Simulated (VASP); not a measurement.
# NbCr3 in VASP: notebook

NbCr3 is run at these levels: PBEsol; tasks: single point.

Everything below comes from runs of VASP 6.6.1. Logs are shortened: lines on timing, memory, paths and dates and some standing lists are left out, and cuts for length are marked.

## Step 1: The cell of the first run

The structure is tetragonal, space group I4/mmm (No. 139). Conventional cell: a = 4.033 Å, b = 4.033 Å, c = 5.969 Å, α = 90.00°, β = 90.00°, γ = 90.00°. Nb (site symmetry 4/mmm) has 14 Cr at 2.51 to 2.98 Å within 3.3 Å. Within 3.3 Å of Cr (site symmetry -4m2) lie 4 Nb at 2.51 Å and 10 Cr at 2.51 to 2.98 Å. Within 3.3 Å of Cr (site symmetry 4/mmm) lie 8 Cr at 2.51 Å and 6 Nb at 2.85 to 2.98 Å.

## Step 2: Single point, PBEsol (strain -0.030 along x and y, +0.015 along z)

Contents of INCAR:

```
PREC     = Accurate       # precision mode
ENCUT    = 520            # plane-wave cutoff, eV
EDIFF    = 1E-7           # SCF threshold, eV
ISMEAR   = 0              # smearing method
SIGMA    = 0.15           # smearing width, eV
LREAL    = F              # projectors in reciprocal space
LASPH    = T              # aspherical terms in the spheres
NELM     = 100            # most SCF steps
ALGO     = Normal         # electronic algorithm
ISIF     = 2              # what is computed and relaxed
LWAVE    = F              # write WAVECAR
LCHARG   = F              # write CHGCAR
GGA      = PS             # functional
NBANDS   = 32             # bands
```

Contents of KPOINTS:

```
Automatic mesh
0
Gamma
  14 14 14
```

Contents of POSCAR:

```
NbCr3
1.0
    0.0000000000      2.8520051280      2.9843146443
    2.8520051280      0.0000000000      2.9843146443
    2.8520051280      2.8520051280      0.0000000000
Nb Cr
1 3
Direct
    0.0000000000      0.0000000000      0.0000000000
    0.7500000000      0.7500000000      0.7500000000
    0.2500000000      0.2500000000      0.2500000000
    0.5000000000      0.5000000000      0.5000000000
```

Potentials or basis: VASP PAW PBE potentials, release 64 (Nb_sv, Cr_pv).

Started as:

```
$ cat potpaw_PBE.64/Nb_sv/POTCAR potpaw_PBE.64/Cr_pv/POTCAR > POTCAR
$ mpirun -np 1 vasp_std > vasp.out
```

OUTCAR:

```text
PREC = Accurate
   ENCUT = 520
   EDIFF = 1E-7
   ISMEAR = 0
   LREAL = F
   LASPH = T
   NELM = 100
   ISIF = 2
   GGA = PS

 ion  position               nearest neighbor table
   1  0.000  0.000  0.000-   2 2.51   2 2.51   2 2.51   2 2.51   3 2.51   3 2.51   3 2.51   3 2.51
                             4 2.85   4 2.85   4 2.85   4 2.85   4 2.98   4 2.98
   2  0.750  0.750  0.750-   4 2.51   4 2.51   4 2.51   1 2.51   4 2.51   1 2.51   1 2.51   1 2.51
                             3 2.85   3 2.85   3 2.85   3 2.85   3 2.98   3 2.98
   3  0.250  0.250  0.250-   1 2.51   1 2.51   1 2.51   1 2.51   4 2.51   4 2.51   4 2.51   4 2.51
                             2 2.85   2 2.85   2 2.85   2 2.85   2 2.98   2 2.98
   4  0.500  0.500  0.500-   3 2.51   3 2.51   3 2.51   2 2.51   3 2.51   2 2.51   2 2.51   2 2.51
                             1 2.85   1 2.85   1 2.85   1 2.85   1 2.98   1 2.98

  LATTYP: Found a body centered tetragonal cell.
 ALAT       =     4.0333443320
 C/A-ratio  =     1.4798214081

  Lattice vectors:

 A1 = (  -2.8520051280,   0.0000000000,   2.9843146443)
 A2 = (   2.8520051280,   0.0000000000,   2.9843146443)
 A3 = (   0.0000000000,   2.8520051280,  -2.9843146443)

Analysis of symmetry for initial positions (statically):
=====================================================================
 Subroutine PRICEL returns:
 Original cell was already a primitive cell.

 Routine SETGRP: Setting up the symmetry group for a
 body centered tetragonal supercell.

 Subroutine GETGRP returns: Found 16 space group operations
 (whereof 16 operations were pure point group operations)
 out of a pool of 16 trial point group operations.

The static configuration has the point symmetry D_4h.

Analysis of symmetry for dynamics (positions and initial velocities):
=====================================================================
 Subroutine PRICEL returns:
 Original cell was already a primitive cell.

 Routine SETGRP: Setting up the symmetry group for a
 body centered tetragonal supercell.

 Subroutine GETGRP returns: Found 16 space group operations
 (whereof 16 operations were pure point group operations)
 out of a pool of 16 trial point group operations.

The dynamic configuration has the point symmetry D_4h.

 Subroutine INISYM returns: Found 16 space group operations
 (whereof 16 operations are pure point group operations),
 and found     1 'primitive' translations

----------------------------------------------------------------------------------------

                                     Primitive cell

  volume of cell :      48.5484

  direct lattice vectors                    reciprocal lattice vectors
     0.000000000  2.852005128  2.984314644    -0.175315253  0.175315253  0.167542655
     2.852005128  0.000000000  2.984314644     0.175315253 -0.175315253  0.167542655
     2.852005128  2.852005128  0.000000000     0.175315253  0.175315253 -0.167542655

  length of vectors
     4.127961621  4.127961621  4.033344332     0.299234719  0.299234719  0.299234719

  position of ions in fractional coordinates (direct lattice)
     0.000000000  0.000000000  0.000000000
     0.750000000  0.750000000  0.750000000
     0.250000000  0.250000000  0.250000000
     0.500000000  0.500000000  0.500000000

  ion indices of the primitive-cell ions
   primitive index   ion index
                 1           1
                 2           2
                 3           3
                 4           4

----------------------------------------------------------------------------------------

 KPOINTS: Automatic mesh

Automatic generation of k-mesh.
 Grid dimensions read from file:
 generate k-points for:   14   14   14

 Generating k-lattice:

  Cartesian coordinates                     Fractional coordinates (reciprocal lattice)
    -0.012522518  0.012522518  0.011967333     0.071428571  0.000000000  0.000000000
     0.012522518 -0.012522518  0.011967333     0.000000000  0.071428571  0.000000000
     0.012522518  0.012522518 -0.011967333     0.000000000  0.000000000  0.071428571

  Length of vectors
     0.021373909  0.021373909  0.021373909

  Shift w.r.t. Gamma in fractional coordinates (k-lattice)
     0.000000000  0.000000000  0.000000000

 Subroutine IBZKPT returns following result:
 ===========================================

 Found    244 irreducible k-points:

 Following reciprocal coordinates:
            Coordinates               Weight
  0.000000  0.000000  0.000000      1.000000
  0.071429  0.000000  0.000000      8.000000
  0.142857 -0.000000  0.000000      8.000000
  0.214286  0.000000  0.000000      8.000000
  0.285714 -0.000000  0.000000      8.000000
  0.357143 -0.000000  0.000000      8.000000
[... 16 lines left out ...]
  0.214286  0.142857  0.000000      8.000000
  0.285714  0.142857  0.000000      8.000000
 [... further k-points ...]
   k-points           NKPTS =    244   k-points in BZ     NKDIM =    244   number of bands    NBANDS=     32
   number of dos      NEDOS =    301   number of ions     NIONS =      4
   total plane-waves  NPLWV =  30720
   dimension x,y,z NGX =    32 NGY =   32 NGZ =   30
   dimension x,y,z NGXF=    64 NGYF=   64 NGZF=   60
   ions per type =               1   3
   NGX,Y,Z   is equivalent  to a cutoff of  12.89, 12.89, 12.37 a.u.
   NGXF,Y,Z  is equivalent  to a cutoff of  25.77, 25.77, 24.73 a.u.
 SYSTEM =  unknown system
   PREC   = accura    normal or accurate (medium, high low for compatibility)
   ISTART =      0    job   : 0-new  1-cont  2-samecut
   ICHARG =      2    charge: 1-file 2-atom 10-const
   ISPIN  =      1    spin polarized calculation?
   LNONCOLLINEAR =      F non collinear calculations
   LSORBIT =      F    spin-orbit coupling
   LASPH  =      T    aspherical Exc in radial PAW
   ENCUT  =  520.0 eV  38.22 Ry    6.18 a.u.   7.68  7.68  7.50*2*pi/ulx,y,z
   NELM   =    100;   NELMIN=  2; NELMDL= -5     # of ELM steps
   EDIFF  = 0.1E-06   stopping-criterion for ELM
   LREAL  =      F    real-space projection
   EDIFFG = 0.1E-05   stopping-criterion for IOM
   NSW    =      0    number of steps for IOM
   IBRION =     -1    ionic relax: 0-MD 1-quasi-New 2-CG
   NFREE  =      0    steps in history (QN), initial steepest desc. (CG)
   ISIF   =      2    stress and relaxation
   ISYM   =      2    0-nonsym 1-usesym 2-fastsym
   POTIM  = 0.5000    time-step for ionic-motion
   TEBEG  =    0.0;   TEEND  =   0.0 temperature during run
   PSTRESS=    0.0 pullay stress
   NELECT =      49.0000    total number of electrons
   NUPDOWN=      -1.0000    fix difference up-down
   EMIN   =  10.00;   EMAX   =-10.00  energy-range for DOS
   EFERMI =   0.00;   METHOD = LEGACY
   ISMEAR =     0;   SIGMA  =   0.15  broadening in eV -4-tet -1-fermi 0-gaus
   EFERMI_NEDOS =   21; number of points for ismear=-14 and -15
   IALGO  =     38    algorithm
   IMIX   =      4    mixing-type and parameters
     AMIX     =   0.40;   BMIX     =  1.00
     AMIX_MAG =   1.60;   BMIX_MAG =  1.00
  volume/ion in A,a.u.               =      12.14        81.91
  Fermi-wavevector in a.u.,A,eV,Ry     =   1.642159  3.103230 36.690629  2.696685
  Thomas-Fermi vector in A             =   2.732508
   LORBIT       =      0    0 simple, 1 ext, 2 COOP (PROOUT), +10 PAW based schemes
   GGA     = PS    functional components
   LHFCALC =     F    Hartree Fock is set to
   AEXX    =    0.0000 exact exchange contribution
   IVDW    =     0    specifies the selected vdW correction
   LEPSILON=     F    determine dielectric tensor
   LRPA    =     F    only Hartree local field effects (RPA)
 non-spin polarized calculation
 Gauss-broadening in eV      SIGMA  =   0.15
  energy-cutoff  :      520.00
  volume of cell :       48.55
 maximum number of plane-waves:      1327
   NGX = 15   NGY = 15   NGZ = 15

 number of electron      49.0000003 magnetization

 Free energy of the ion-electron system (eV)
  ---------------------------------------------------
  ext. energy  EPLUGINS =         0.00000000
  ---------------------------------------------------
  free energy    TOTEN  =       -41.22918048 eV

  energy without entropy =      -41.20360470  energy(sigma->0) =      -41.21639259

 E-fermi :  11.9900     XC(G=0): -13.8908

 val. band max:       11.9897872439   @ k =   0.3571  -0.0000   0.2857
 cond. band min:      11.9929195412   @ k =   0.2143   0.2143   0.0000
 fundamental gap:      0.0031322974
 Fermi energy:        11.9900184404

 k-point     1 :       0.0000    0.0000    0.0000
  band No.  band energies     occupation
      1     -42.0442      2.00000
      2     -30.9278      2.00000
      3     -30.8821      2.00000
      4     -30.8821      2.00000
      5     -30.6954      2.00000
      6     -30.6954      2.00000
[... 24 lines left out ...]
     31      15.5296      0.00000
     32      15.5296      0.00000

 k-point     2 :       0.0714    0.0000    0.0000
  band No.  band energies     occupation
      1     -42.0446      2.00000
      2     -30.9301      2.00000
      3     -30.8884      2.00000
      4     -30.8863      2.00000
      5     -30.6912      2.00000
      6     -30.6911      2.00000
[... 24 lines left out ...]
     31      15.4217      0.00000
     32      15.5000      0.00000

 k-point     3 :       0.1429   -0.0000    0.0000
  band No.  band energies     occupation
      1     -42.0454      2.00000
      2     -30.9360      2.00000
      3     -30.9031      2.00000
      4     -30.8970      2.00000
      5     -30.6840      2.00000
      6     -30.6803      2.00000
[... 24 lines left out ...]
     31      15.2696      0.00000
     32      15.3937      0.00000

 k-point     4 :       0.2143    0.0000    0.0000
  band No.  band energies     occupation
      1     -42.0467      2.00000
      2     -30.9434      2.00000
      3     -30.9180      2.00000
      4     -30.9107      2.00000
      5     -30.6755      2.00000
      6     -30.6665      2.00000
[... 654 lines left out ...]
     31      14.8664      0.00000
     32      15.3194      0.00000

 k-point    23 :       0.2143    0.1429    0.0000
  band No.  band energies     occupation
      1     -42.0469      2.00000
      2     -30.9350      2.00000
      3     -30.9349      2.00000
      4     -30.9116      2.00000
      5     -30.6633      2.00000
      6     -30.6490      2.00000
[... 24 lines left out ...]
     31      14.5909      0.00000
     32      15.3563      0.00000

 k-point    24 :       0.2857    0.1429    0.0000
  band No.  band energies     occupation
      1     -42.0482      2.00000
      2     -30.9489      2.00000
      3     -30.9477      2.00000
      4     -30.9134      2.00000
      5     -30.6556      2.00000
      6     -30.6351      2.00000
[... 24 lines left out ...]
     31      14.3694      0.00000
     32      15.2387      0.00000

 [... further k-points ...]

------------------------ aborting loop because EDIFF is reached ----------------------------------------

  FORCE on cell =-STRESS in cart. coord.  units (eV):
  Direction    XX          YY          ZZ          XY          YZ          ZX
  --------------------------------------------------------------------------------------
  -------------------------------------------------------------------------------------
  Total        5.2512709      5.2512709      0.6226252      0.0000000     -0.0000000      0.0000000
  in kB      173.3004929    173.3004929     20.5476447      0.0000000     -0.0000000      0.0000000
  external PRESSURE =     122.3828768 kB  Pullay stress =       0.0000000 kB

 VOLUME and BASIS-vectors are now :
 -----------------------------------------------------------------------------
  energy-cutoff  :      520.00
  volume of cell :       48.55
      direct lattice vectors                 reciprocal lattice vectors
     0.000000000  2.852005128  2.984314644    -0.175315253  0.175315253  0.167542655
     2.852005128  0.000000000  2.984314644     0.175315253 -0.175315253  0.167542655
     2.852005128  2.852005128  0.000000000     0.175315253  0.175315253 -0.167542655

 POSITION                                       TOTAL-FORCE (eV/Angst)
 -----------------------------------------------------------------------------------
      0.00000      0.00000      0.00000         0.000000     -0.000000      0.000000
      4.27801      4.27801      4.47647        -0.000000     -0.000000     -0.000000
      1.42600      1.42600      1.49216        -0.000000      0.000000     -0.000000
      2.85201      2.85201      2.98431         0.000000     -0.000000      0.000000
 -----------------------------------------------------------------------------------
    total drift:                                0.000000     -0.000000      0.000000

  FREE ENERGIE OF THE ION-ELECTRON SYSTEM (eV)
  ---------------------------------------------------
  free  energy   TOTEN  =       -41.2291804763 eV

  energy  without entropy=      -41.2036046978  energy(sigma->0) =      -41.21639259
```

It took 11 min on 1 thread of Intel Xeon Platinum 8488C (Sapphire Rapids), shared host; peak memory 0.43 GiB.

What came out:

| Property | Result |
| --- | --- |
| Free energy | -41.2292 eV |
| Pressure | 12.2 GPa |

Stress tensor (GPa, compression positive):
```
17.33  0.00  0.00
 0.00 17.33  0.00
 0.00  0.00  2.05
```

Levels at points of the mesh, in eV from the Fermi level:
```csv
k point,band 22,band 23,band 24,band 25,band 26,band 27,band 28,band 29
"(0.00, 0.00, 0.00)",-1.54,-0.70,-0.70,-0.30,1.16,1.41,1.56,1.80
"(0.50, 0.00, 0.00)",-1.85,-1.78,-1.67,-1.57,1.17,1.26,1.57,1.80
"(0.50, 0.50, 0.00)",-0.11,-0.11,0.31,0.31,0.89,1.28,1.76,1.84
"(0.50, 0.00, 0.50)",-0.45,-0.18,-0.16,0.22,0.73,0.97,1.52,1.55
```

Caveat: the cell differs from its parent crystal (strain -0.030 along x and y, +0.015 along z); the PAW data sets were made with another functional, which shifts forces and pressure a little. Spin polarisation is off, so any magnetic state and its effect on volume and gap are missing.

[end of part 1 of 3]
